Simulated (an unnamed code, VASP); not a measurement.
# Zn64O63 (V_O) in two plane-wave programs, part 2 of 2

Wanted: the spread between two codes on one cell, functional and k mesh. Of the first pair: The structure shown is the start of the unnamed-code relaxation below; VASP solves that cell, so the two are compared at the walk's first step.

VASP 6.6.1 and the unnamed code.

So far. Step 3 (VASP: single point, HSE06 form with 37.5 % exact …): The run ends at a pressure of -1.07 GPa, with forces up to 0.15 eV/Å.

## 6. VASP: single point, HSE06 form with 37.5 % exact exchange, relaxed atoms in a fixed cell, pair 2

Level of this step: HSE06 form with an exact-exchange share of 0.375; plane waves and PAW (Zn, O) (VASP).

The same cell, functional and mesh now go to VASP, with its own data sets.

The run reads the wave functions of an earlier VASP run, which isn't shown here.

Input file INCAR:

```
SYSTEM = Zn64O63
PREC = Accurate
ENCUT = 520
EDIFF = 1E-06
NELM = 100
ISMEAR = 0
SIGMA = 0.01
LREAL = Auto
ALGO = Normal
LHFCALC = .TRUE.
AEXX = 0.375
GGA = PE
HFSCREEN = 0.208
LASPH = .TRUE.
NELECT = 1144
NBANDS = 663
PRECFOCK = Fast
LORBIT = 11
LWAVE = .FALSE.
LCHARG = .FALSE.
ISIF = 2
```

Input file POSCAR:

```
Zn64O63
1.0
   -9.7501266187      5.6292382222     10.4437671800
    9.7501266187     -5.6292382222     10.4437671800
    3.2500421987      5.6292382207    -10.4437671800
Zn O
64 63
Direct
    0.2068722055      0.0398121287      0.9978406257
    0.2065777034      0.2919766092      0.2508345193
    0.4570109151      0.0392972756      0.2485694365
    0.4605039196      0.2914984906      0.9984865157
    0.1577918365      0.0782352256      0.2413356187
    0.1623582425      0.3337890875      0.9968629877
    0.4169671051      0.0824124220      0.9979340682
    0.3840553671      0.3213223319      0.1904887439
[... 3 atom lines left out ...]
    0.4307906000      0.2640800765      0.5005615146
    0.1634793786      0.0798970988      0.7413941527
[... 1 atom line left out ...]
    0.4169815567      0.0770735001      0.5005620634
    0.4170166876      0.3374611100      0.7597881285
[... 2 atom lines left out ...]
    0.4597533052      0.5465379089      0.2515694046
[... 7 atom lines left out ...]
    0.4563035096      0.5417031996      0.7502872015
[... 3 atom lines left out ...]
    0.4168719684      0.5857106949      0.5005583956
[... 2 atom lines left out ...]
    0.7092176189      0.2912479308      0.2461642284
[... 2 atom lines left out ...]
    0.6664526074      0.0786527652      0.2457808776
[... 4 atom lines left out ...]
    0.7090041814      0.2912904266      0.7525564615
[... 3 atom lines left out ...]
    0.6947408186      0.3208789873      0.5005621677
[... 2 atom lines left out ...]
    0.7095893406      0.5425300735      0.0032759698
[... 2 atom lines left out ...]
    0.9625759885      0.7935711044      0.0026301294
[... 1 atom line left out ...]
    0.6660538132      0.8374869303      0.0042561024
    0.9195918174      0.5850383167      0.0031842955
[... 1 atom line left out ...]
    0.7091917548      0.5425799583      0.5005588220
    0.7087435844      0.7955280625      0.7495492776
    0.9636132410      0.5456440952      0.7549563516
[... 1 atom line left out ...]
    0.6941264481      0.6313990228      0.8106351551
[... 5 atom lines left out ...]
    0.3028723261      0.1357266976      0.9979975077
    0.3027475317      0.3875540674      0.2511152048
[... 2 atom lines left out ...]
    0.2597840294      0.1774989654      0.2478398984
[... 8 atom lines left out ...]
    0.2615312429      0.4282702160      0.5005610036
[... 4 atom lines left out ...]
    0.0115513106      0.6783332841      0.9994293615
[... 2 atom lines left out ...]
    0.2626424207      0.9296471773      0.0006725620
[... 8 atom lines left out ...]
    0.5526206000      0.1352887241      0.2486776793
[... 3 atom lines left out ...]
    0.5126823822      0.1794639403      0.0016915307
    0.5120882114      0.4293485826      0.2503099948
[... 1 atom line left out ...]
    0.7625308770      0.4295370104      0.0004513469
[... 2 atom lines left out ...]
    0.8045025200      0.3871699980      0.7524416802
    0.5120897647      0.1770286662      0.5005622057
    0.5125015958      0.4302178896      0.7532776578
[... 1 atom line left out ...]
    0.7625021234      0.4290697539      0.5005580758
[... 2 atom lines left out ...]
    0.8054335668      0.6382889956      0.0031212800
[... 5 atom lines left out ...]
    0.5521924773      0.6370009526      0.7500068603
[... 3 atom lines left out ...]
    0.5124514697      0.6789390565      0.5005602556
[... 1 atom line left out ...]
    0.7623362598      0.6795957887      0.7508060662
    0.7630419351      0.9297264156      0.5005606201
```

Input file KPOINTS:

```
Automatic mesh
0
Gamma
1 1 1
0 0 0
```

The projector-augmented-wave data sets are Zn and O (PBE family, release 64).

On the command line:

```sh
$ export OMP_NUM_THREADS=3
$ mpirun -np 1 vasp_gam
```

Output:

```text
[... set-up lines as in an earlier step ...]
 entering main loop
       N       E                     dE             d eps       ncg     rms          rms(c)
DAV:   1    -0.800708090469E+03   -0.80071E+03   -0.93780E+01  1605   0.679E+01    0.198E+01
DAV:   2    -0.801253672062E+03   -0.54558E+00   -0.45036E+01  1580   0.202E+01    0.742E+00
DAV:   3    -0.801258168544E+03   -0.44965E-02   -0.43583E+00  1652   0.743E+00    0.388E+00
DAV:   4    -0.801297424720E+03   -0.39256E-01   -0.79464E-01  1452   0.161E+00    0.220E+00
[...]
DAV:  13    -0.801259881235E+03    0.22548E-05   -0.33502E-05  1493   0.201E-02    0.230E-02
DAV:  14    -0.801259880155E+03    0.10796E-05   -0.12852E-05  1333   0.142E-02    0.144E-02
DAV:  15    -0.801259879336E+03    0.81928E-06   -0.53886E-06  1325   0.121E-02
   1 F= -.80125988E+03 E0= -.80125988E+03  d E =-.712577E-20
```

OUTCAR, selected parts (step 6):

```text
  FREE ENERGIE OF THE ION-ELECTRON SYSTEM (eV)
  ---------------------------------------------------
  free  energy   TOTEN  =      -801.2598793360 eV

  energy  without entropy=     -801.2598793360  energy(sigma->0) =     -801.25987934
```

The run ends at a pressure of -1.03 GPa, with forces up to 0.044 eV/Å.

## 7. Comparison

Compared:

| quantity | unnamed code | VASP | difference |
| --- | --- | --- | --- |
| gap on the k mesh (eV) | 3.302 | 3.250 | +0.052 |

The largest component of a force difference here is 35 meV/Å. A gap on the mesh is an upper bound, since the band edges may lie between its points. The cell carries a charge of +2 e against a uniform background, so its pressure also hangs on how the neutralising background is counted, and in a defect's cell a gap may be the spacing between its levels.

## 8. Results

```
r.m.s. force difference (single point, HSE06 form with 37.5 % exact exchange, start cell, pair 1)                            : 7.9 meV/Å
difference in gap on the k mesh (single point, HSE06 form with 37.5 % exact exchange, relaxed atoms in a fixed cell, pair 2) : 0.052 eV
r.m.s. force difference (single point, HSE06 form with 37.5 % exact exchange, relaxed atoms in a fixed cell, pair 2)         : 8.6 meV/Å
```

**Reading.** The r.m.s. force difference is 8.6 meV/Å (single point, HSE06 form with 37.5 % exact exchange, relaxed atoms in a fixed cell, pair 2), within the 12 meV/Å picked in this series as the mark of a large difference. How closely two codes agree says nothing of how well the functional describes the real material.

[Lines on the potential files, build, host, timing and source positions are cut from VASP's logs without a mark.]

[Logs are printed without paths, hosts, clocks, repeated set-up lines and the standing remarks that a program may print on its own settings, such as how far it seeks lower states.]

[Hosts, paths, dates, database ids (printed as entryN), source tags and the programs' standing remarks are cut or masked in the printed files.]

[VASP runs that did not converge can be left out without a line of their own.]
